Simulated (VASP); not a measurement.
# NaScTe2 (R3m) in VASP: further runs

NaScTe2 is run at these levels: LDA; tasks: single point.

All numbers are computed with VASP 6.6.1; they aren't measurements. Logs are shortened: lines on timing, memory, paths and dates and some standing lists are left out, and cuts for length are marked.

## (1) The cell of the first run

Symmetry: R3m, No. 160, trigonal system. The conventional cell has a = 4.222 Å, b = 4.222 Å, c = 22.534 Å, α = 90.00°, β = 90.00°, γ = 120.00°. Na (site symmetry 3m) has 6 Te at 2.99 to 3.47 Å within 3.9 Å. Within 3.6 Å of Sc (site symmetry 3m) lie 6 Te at 2.75 to 3.17 Å. Te (site symmetry 3m) has 3 Na at 2.99 Å and 3 Sc at 3.17 Å within 3.9 Å. Within 3.6 Å of Te (site symmetry 3m) lie 3 Sc at 2.75 Å and 3 Na at 3.47 Å.

## (2) Single point, LDA (all Te atoms moved +0.375 Å, as atom 3 along Cartesian [0 0 1])

Contents of INCAR:

```
SYSTEM = NaScTe2
PREC     = Accurate       ! precision mode
ENCUT    = 520            ! plane-wave cutoff, eV
EDIFF    = 1E-7           ! SCF threshold, eV
ISMEAR   = 0              ! smearing method
SIGMA    = 0.05           ! smearing width, eV
LREAL    = .False.        ! projectors in reciprocal space
LASPH    = .True.         ! aspherical terms in the spheres
NELM     = 100            ! most SCF steps
ALGO     = Normal         ! electronic algorithm
ISIF     = 2              ! what is computed and relaxed
LWAVE    = .False.        ! write WAVECAR
LCHARG   = .True.         ! write CHGCAR
GGA      = CA             ! functional
LELF     = .True.         ! ELF
LVHAR    = .True.       
NBANDS   = 23             ! bands
```

Contents of KPOINTS:

```
regular mesh
0
Gamma
  9 9 9
  0 0 0
```

Contents of POSCAR:

```
NaScTe2
1.0
    2.1108501197      1.2186998848      7.5114700000
   -2.1108501197      1.2186998848      7.5114700000
    0.0000000000     -2.4373997696      7.5114700000
Na Sc Te
1 1 2
Direct
    0.0000000000      0.0000000000      0.0000000000
    0.5000000000      0.5000000000      0.5000000000
    0.2567412167      0.2567412167      0.2567412167
    0.7765412167      0.7765412167      0.7765412167
```

Potentials or basis: VASP PAW LDA potentials, release 64 (Na_pv, Sc_sv, Te).

The run is started by

```bash
$ cat potpaw_LDA.64/Na_pv/POTCAR potpaw_LDA.64/Sc_sv/POTCAR potpaw_LDA.64/Te/POTCAR > POTCAR
$ mpirun -np 1 vasp_std > vasp.out
```

OUTCAR:

```text
SYSTEM = NaScTe2
   PREC = Accurate
   ENCUT = 520
   EDIFF = 1E-7
   ISMEAR = 0
   LREAL = .False.
   LASPH = .True.
   NELM = 100
   ISIF = 2
   GGA = CA

 ion  position               nearest neighbor table
   1  0.000  0.000  0.000-   3 2.99   3 2.99   3 2.99
   2  0.500  0.500  0.500-   4 2.75   4 2.75   4 2.75   3 3.17   3 3.17   3 3.17
   3  0.257  0.257  0.257-   1 2.99   1 2.99   1 2.99   2 3.17   2 3.17   2 3.17
   4  0.777  0.777  0.777-   2 2.75   2 2.75   2 2.75

  LATTYP: Found a trigonal (rhomboedric) cell.
 ALAT       =     7.8970310369
 COS(alpha) =     0.8571049776

  Lattice vectors:

 A1 = (   2.1108501197,   1.2186998848,   7.5114700000)
 A2 = (  -2.1108501197,   1.2186998848,   7.5114700000)
 A3 = (   0.0000000000,  -2.4373997696,   7.5114700000)

Analysis of symmetry for initial positions (statically):
=====================================================================
 Subroutine PRICEL returns:
 Original cell was already a primitive cell.

 Routine SETGRP: Setting up the symmetry group for a
 trigonal (rhombohedral) supercell.

 Subroutine GETGRP returns: Found  6 space group operations
 (whereof  6 operations were pure point group operations)
 out of a pool of 12 trial point group operations.

The static configuration has the point symmetry C_3v.

Analysis of symmetry for dynamics (positions and initial velocities):
=====================================================================
 Subroutine PRICEL returns:
 Original cell was already a primitive cell.

 Routine SETGRP: Setting up the symmetry group for a
 trigonal (rhombohedral) supercell.

 Subroutine GETGRP returns: Found  6 space group operations
 (whereof  6 operations were pure point group operations)
 out of a pool of 12 trial point group operations.

The dynamic configuration has the point symmetry C_3v.

 Subroutine INISYM returns: Found  6 space group operations
 (whereof  6 operations are pure point group operations),
 and found     1 'primitive' translations

----------------------------------------------------------------------------------------

                                     Primitive cell

  volume of cell :     115.9392

  direct lattice vectors                    reciprocal lattice vectors
     2.110850120  1.218699885  7.511470000     0.236871389  0.136757760  0.044376578
    -2.110850120  1.218699885  7.511470000    -0.236871389  0.136757760  0.044376578
     0.000000000 -2.437399770  7.511470000     0.000000000 -0.273515521  0.044376578

  length of vectors
     7.897031037  7.897031037  7.897031037     0.277092080  0.277092080  0.277092080

  position of ions in fractional coordinates (direct lattice)
     0.000000000  0.000000000  0.000000000
     0.500000000  0.500000000  0.500000000
     0.256741217  0.256741217  0.256741217
     0.776541217  0.776541217  0.776541217

  ion indices of the primitive-cell ions
   primitive index   ion index
                 1           1
                 2           2
                 3           3
                 4           4

----------------------------------------------------------------------------------------

 KPOINTS: regular mesh

Automatic generation of k-mesh.
 Grid dimensions read from file:
 generate k-points for:    9    9    9

 Generating k-lattice:

  Cartesian coordinates                     Fractional coordinates (reciprocal lattice)
     0.026319043  0.015195307  0.004930731     0.111111111 -0.000000000  0.000000000
    -0.026319043  0.015195307  0.004930731    -0.000000000  0.111111111  0.000000000
     0.000000000 -0.030390613  0.004930731     0.000000000  0.000000000  0.111111111

  Length of vectors
     0.030788009  0.030788009  0.030788009

  Shift w.r.t. Gamma in fractional coordinates (k-lattice)
     0.000000000  0.000000000  0.000000000

 Subroutine IBZKPT returns following result:
 ===========================================

 Found     85 irreducible k-points:

 Following reciprocal coordinates:
            Coordinates               Weight
  0.000000  0.000000  0.000000      1.000000
  0.111111 -0.000000  0.000000      6.000000
  0.222222 -0.000000  0.000000      6.000000
  0.333333  0.000000  0.000000      6.000000
  0.444444 -0.000000  0.000000      6.000000
  0.111111  0.111111  0.000000      6.000000
[... 16 lines left out ...]
 -0.333333  0.333333  0.000000      6.000000
  0.444444  0.444444  0.000000      6.000000
 [... further k-points ...]
   k-points           NKPTS =     85   k-points in BZ     NKDIM =     85   number of bands    NBANDS=     23
   number of dos      NEDOS =    301   number of ions     NIONS =      4
   total plane-waves  NPLWV = 216000
   dimension x,y,z NGX =    60 NGY =   60 NGZ =   60
   dimension x,y,z NGXF=   120 NGYF=  120 NGZF=  120
   ions per type =               1   1   2
   NGX,Y,Z   is equivalent  to a cutoff of  12.63, 12.63, 12.63 a.u.
   NGXF,Y,Z  is equivalent  to a cutoff of  25.26, 25.26, 25.26 a.u.
 SYSTEM =  NaScTe2
   PREC   = accura    normal or accurate (medium, high low for compatibility)
   ISTART =      0    job   : 0-new  1-cont  2-samecut
   ICHARG =      2    charge: 1-file 2-atom 10-const
   ISPIN  =      1    spin polarized calculation?
   LNONCOLLINEAR =      F non collinear calculations
   LSORBIT =      F    spin-orbit coupling
   LASPH  =      T    aspherical Exc in radial PAW
   ENCUT  =  520.0 eV  38.22 Ry    6.18 a.u.  14.68 14.68 14.68*2*pi/ulx,y,z
   NELM   =    100;   NELMIN=  2; NELMDL= -5     # of ELM steps
   EDIFF  = 0.1E-06   stopping-criterion for ELM
   LREAL  =      F    real-space projection
   EDIFFG = 0.1E-05   stopping-criterion for IOM
   NSW    =      0    number of steps for IOM
   IBRION =     -1    ionic relax: 0-MD 1-quasi-New 2-CG
   NFREE  =      0    steps in history (QN), initial steepest desc. (CG)
   ISIF   =      2    stress and relaxation
   ISYM   =      2    0-nonsym 1-usesym 2-fastsym
   POTIM  = 0.5000    time-step for ionic-motion
   TEBEG  =    0.0;   TEEND  =   0.0 temperature during run
   PSTRESS=    0.0 pullay stress
   NELECT =      30.0000    total number of electrons
   NUPDOWN=      -1.0000    fix difference up-down
   EMIN   =  10.00;   EMAX   =-10.00  energy-range for DOS
   EFERMI =   0.00;   METHOD = LEGACY
   ISMEAR =     0;   SIGMA  =   0.05  broadening in eV -4-tet -1-fermi 0-gaus
   EFERMI_NEDOS =   21; number of points for ismear=-14 and -15
   IALGO  =     38    algorithm
   IMIX   =      4    mixing-type and parameters
     AMIX     =   0.40;   BMIX     =  1.00
     AMIX_MAG =   1.60;   BMIX_MAG =  1.00
  volume/ion in A,a.u.               =      28.98       195.60
  Fermi-wavevector in a.u.,A,eV,Ry     =   1.043210  1.971381 14.807049  1.088287
  Thomas-Fermi vector in A             =   2.177909
   LORBIT       =      0    0 simple, 1 ext, 2 COOP (PROOUT), +10 PAW based schemes
   GGA     = CA    functional components
   LHFCALC =     F    Hartree Fock is set to
   AEXX    =    0.0000 exact exchange contribution
   IVDW    =     0    specifies the selected vdW correction
   LEPSILON=     F    determine dielectric tensor
   LRPA    =     F    only Hartree local field effects (RPA)
 non-spin polarized calculation
 Gauss-broadening in eV      SIGMA  =   0.05
  energy-cutoff  :      520.00
  volume of cell :      115.94
 maximum number of plane-waves:      3153
   NGX = 29   NGY = 29   NGZ = 29

 number of electron      29.9999998 magnetization

 Free energy of the ion-electron system (eV)
  ---------------------------------------------------
  ext. energy  EPLUGINS =         0.00000000
  ---------------------------------------------------
  free energy    TOTEN  =       -20.03633630 eV

  energy without entropy =      -20.03633630  energy(sigma->0) =      -20.03633630

 E-fermi :   4.4542     XC(G=0):  -9.1257

 val. band max:        4.2067412791   @ k =   0.0000   0.0000   0.0000
 cond. band min:       4.7197083982   @ k =  -0.4444  -0.4444   0.1111
 fundamental gap:      0.5129671191
 Fermi energy:         4.4542375365

 k-point     1 :       0.0000    0.0000    0.0000
  band No.  band energies     occupation
      1     -45.5726      2.00000
      2     -24.5379      2.00000
      3     -24.5379      2.00000
      4     -24.5221      2.00000
      5     -19.8812      2.00000
      6     -19.8740      2.00000
[... 15 lines left out ...]
     22       7.8785      0.00000
     23      10.2044      0.00000

 k-point     2 :       0.1111   -0.0000    0.0000
  band No.  band energies     occupation
      1     -45.5724      2.00000
      2     -24.5420      2.00000
      3     -24.5388      2.00000
      4     -24.5212      2.00000
      5     -19.8810      2.00000
      6     -19.8751      2.00000
[... 15 lines left out ...]
     22       8.5724      0.00000
     23       9.9272      0.00000

 k-point     3 :       0.2222   -0.0000    0.0000
  band No.  band energies     occupation
      1     -45.5718      2.00000
      2     -24.5518      2.00000
      3     -24.5408      2.00000
      4     -24.5191      2.00000
      5     -19.8805      2.00000
      6     -19.8779      2.00000
[... 15 lines left out ...]
     22       8.6850      0.00000
     23      10.1384      0.00000
[... 495 lines left out ...]
 k-point    23 :      -0.3333    0.3333    0.0000
  band No.  band energies     occupation
      1     -45.5705      2.00000
      2     -24.5647      2.00000
      3     -24.5558      2.00000
      4     -24.5146      2.00000
      5     -19.8816      2.00000
      6     -19.8800      2.00000
[... 15 lines left out ...]
     22       8.6143      0.00000
     23       9.5178      0.00000

 k-point    24 :       0.4444    0.4444    0.0000
  band No.  band energies     occupation
      1     -45.5708      2.00000
      2     -24.5697      2.00000
      3     -24.5447      2.00000
      4     -24.5156      2.00000
      5     -19.8836      2.00000
      6     -19.8789      2.00000
[... 15 lines left out ...]
     22       7.9713      0.00000
     23       9.3685      0.00000

 [... further k-points ...]

------------------------ aborting loop because EDIFF is reached ----------------------------------------

  FORCE on cell =-STRESS in cart. coord.  units (eV):
  Direction    XX          YY          ZZ          XY          YZ          ZX
  --------------------------------------------------------------------------------------
  -------------------------------------------------------------------------------------
  Total       -0.1357634     -0.1357634     -2.0141798      0.0000000      0.0000000      0.0000000
  in kB       -1.8761307     -1.8761307    -27.8341815      0.0000000      0.0000000      0.0000000
  external PRESSURE =     -10.5288143 kB  Pullay stress =       0.0000000 kB

 VOLUME and BASIS-vectors are now :
 -----------------------------------------------------------------------------
  energy-cutoff  :      520.00
  volume of cell :      115.94
      direct lattice vectors                 reciprocal lattice vectors
     2.110850120  1.218699885  7.511470000     0.236871389  0.136757760  0.044376578
    -2.110850120  1.218699885  7.511470000    -0.236871389  0.136757760  0.044376578
     0.000000000 -2.437399770  7.511470000     0.000000000 -0.273515521  0.044376578

 POSITION                                       TOTAL-FORCE (eV/Angst)
 -----------------------------------------------------------------------------------
      0.00000      0.00000      0.00000         0.000000     -0.000000      0.223920
      0.00000      0.00000     11.26721         0.000000     -0.000000      2.321625
      0.00000      0.00000      5.78551         0.000000      0.000000     -1.421938
      0.00000      0.00000     17.49890         0.000000      0.000000     -1.123607
 -----------------------------------------------------------------------------------
    total drift:                                0.000000     -0.000000     -0.000377

  FREE ENERGIE OF THE ION-ELECTRON SYSTEM (eV)
  ---------------------------------------------------
  free  energy   TOTEN  =       -20.0363362975 eV

  energy  without entropy=      -20.0363362975  energy(sigma->0) =      -20.03633630
```

Wall time 6.9 min (1 thread of Intel Xeon Platinum 8488C (Sapphire Rapids), shared host); peak memory 0.5 GiB.

What came out:

```yaml
Free_energy: -20.0363 eV
Pressure: -1.1 GPa
Largest_force: 2.322 eV/Å
Band_gap_on_the_k_mesh: 0.51 eV (least direct gap 0.86 eV)
```

Forces in eV/Å, atoms in the order of the input:
```
Na   0.000  0.000  0.224
Sc   0.000  0.000  2.322
Te   0.000  0.000 -1.422
Te   0.000  0.000 -1.124
```

Caveat: the cell differs from its parent crystal (all Te atoms moved +0.375 Å, as atom 3 along Cartesian [0 0 1]); spin-orbit coupling is left out, which moves the levels of the heavy elements; an odd mesh through Γ misses points on the zone boundary, where band edges can lie; forces of over 1 eV/Å act on the atoms, so gaps and moduli don't describe the material at rest.

## (3) Single point, LDA (all Te atoms moved -0.250 Å, as atom 3 along Cartesian [0 0 1])

Contents of INCAR:

```
SYSTEM = NaScTe2
ALGO = Normal
EDIFF = 1E-6
ENCUT = 520
ISIF = 2
ISMEAR = 0
LASPH = .TRUE.
LCHARG = .FALSE.
LREAL = .FALSE.
LWAVE = .FALSE.
NBANDS = 23
NELM = 100
PREC = Accurate
SIGMA = 0.05
```

Contents of KPOINTS:

```
k-points
0
G
  9 9 9
  0 0 0
```

POSCAR: that of step 2 with these lines changed.

```diff
@@ -10,3 +10,3 @@
     0.5000000000      0.5000000000      0.5000000000
-    0.2567412167      0.2567412167      0.2567412167
-    0.7765412167      0.7765412167      0.7765412167
+    0.2290058555      0.2290058555      0.2290058555
+    0.7488058555      0.7488058555      0.7488058555
```

Potentials or basis: VASP PAW LDA potentials, release 64 (Na_pv, Sc_sv, Te).

The run is started by

```bash
$ cat potpaw_LDA.64/Na_pv/POTCAR potpaw_LDA.64/Sc_sv/POTCAR potpaw_LDA.64/Te/POTCAR > POTCAR
$ mpirun -np 1 vasp_std > vasp.out
```

Wall time 6.1 min (1 thread of Intel Xeon Platinum 8488C (Sapphire Rapids), shared host); peak memory 0.5 GiB.

The run converged. Its results:

| Item | Value |
| --- | --- |
| Free energy | -20.3033 eV |
| Pressure | -2.1 GPa |
| Largest force | 1.587 eV/Å |
| Band gap on the k mesh | 0.53 eV (least direct gap 0.98 eV) |

Forces in eV/Å, atoms in the order of the input:
```
Na   0.000  0.000 -0.132
Sc   0.000  0.000 -1.587
Te   0.000  0.000  0.676
Te   0.000  0.000  1.043
```

Stress tensor (GPa, compression positive):
```
-1.68  0.00  0.00
 0.00 -1.68  0.00
 0.00  0.00 -2.79
```

Levels at points of the mesh, in eV from the valence-band top:
```csv
k point,band 13,band 14,band 15,band 16,band 17,band 18
"(0.00, 0.00, 0.00)",-0.77,0.00,0.00,0.98,0.98,1.31
```

Caveat: the cell differs from its parent crystal (all Te atoms moved -0.250 Å, as atom 3 along Cartesian [0 0 1]); spin-orbit coupling is left out, which moves the levels of the heavy elements; an odd mesh through Γ misses points on the zone boundary, where band edges can lie; forces of over 1 eV/Å act on the atoms, so gaps and moduli don't describe the material at rest.

## (4) Single point, LDA (all Te atoms moved -0.500 Å, as atom 3 along Cartesian [0 0 1])

Contents of INCAR:

```
PREC = Accurate
ENCUT = 520
EDIFF = 1E-6
ISMEAR = 0
SIGMA = 0.05
LREAL = F
LASPH = T
NELM = 100
ALGO = Normal
ISIF = 2
LWAVE = F
LCHARG = F
GGA = CA
NBANDS = 23
```

Contents of KPOINTS:

```
Automatic mesh
0
Gamma
  9 9 9
```

POSCAR: that of step 3 with these lines changed.

```diff
@@ -10,3 +10,3 @@
     0.5000000000      0.5000000000      0.5000000000
-    0.2290058555      0.2290058555      0.2290058555
-    0.7488058555      0.7488058555      0.7488058555
+    0.2179117111      0.2179117111      0.2179117111
+    0.7377117111      0.7377117111      0.7377117111
```

The run is started by

```bash
$ cat potpaw_LDA.64/Na_pv/POTCAR potpaw_LDA.64/Sc_sv/POTCAR potpaw_LDA.64/Te/POTCAR > POTCAR
$ mpirun -np 1 vasp_std > vasp.out
```

Run time: 7.7 min. Hardware: 1 thread of Intel Xeon Platinum 8488C (Sapphire Rapids), shared host; peak memory 0.5 GiB.

Results (log left out):

```
Free energy            : -19.6693 eV
Pressure               : 0.3 GPa
Largest force          : 2.974 eV/Å
Band gap on the k mesh : 0.43 eV (least direct gap 0.74 eV)
```

Forces in eV/Å, atoms in the order of the input:
```
Na   0.000  0.000 -0.341
Sc   0.000  0.000 -2.974
Te   0.000  0.000  1.553
Te   0.000  0.000  1.762
```

Stress tensor (GPa, compression positive):
```
 1.86  0.00  0.00
 0.00  1.86  0.00
 0.00  0.00 -2.79
```

Levels at points of the mesh, in eV from the valence-band top:
| k point | band 13 | band 14 | band 15 | band 16 | band 17 | band 18 |
| --- | --- | --- | --- | --- | --- | --- |
| (0.00, 0.00, 0.00) | -1.15 | 0.00 | 0.00 | 0.74 | 0.74 | 1.60 |

Caveat: the cell differs from its parent crystal (all Te atoms moved -0.500 Å, as atom 3 along Cartesian [0 0 1]); spin-orbit coupling is left out, which moves the levels of the heavy elements; an odd mesh through Γ misses points on the zone boundary, where band edges can lie; forces of over 1 eV/Å act on the atoms, so gaps and moduli don't describe the material at rest.

## (5) Overview

| cell | gap on the mesh (eV) | pressure (GPa) | largest force (eV/Å) |
| --- | --- | --- | --- |
| as given, atomic positions A | 0.51 | -1.1 | 2.32 |
| as given, atomic positions B | 0.53 | -2.1 | 1.59 |
| as given, atomic positions C | 0.43 | 0.3 | 2.97 |

Alike in all rows: task single point; level LDA; potentials or basis VASP PAW LDA potentials, release 64 (Na_pv, Sc_sv, Te); no spin polarisation; k mesh 9 × 9 × 9; cutoff (eV) 520; smearing gaussian 0.05 eV.

Caveats: spin-orbit coupling is left out, which moves the levels of the heavy elements; an odd mesh through Γ misses points on the zone boundary, where band edges can lie; forces of over 1 eV/Å act on the atoms, so gaps and moduli don't describe the material at rest.

Absolute energies hang on the potentials; compare differences alone.
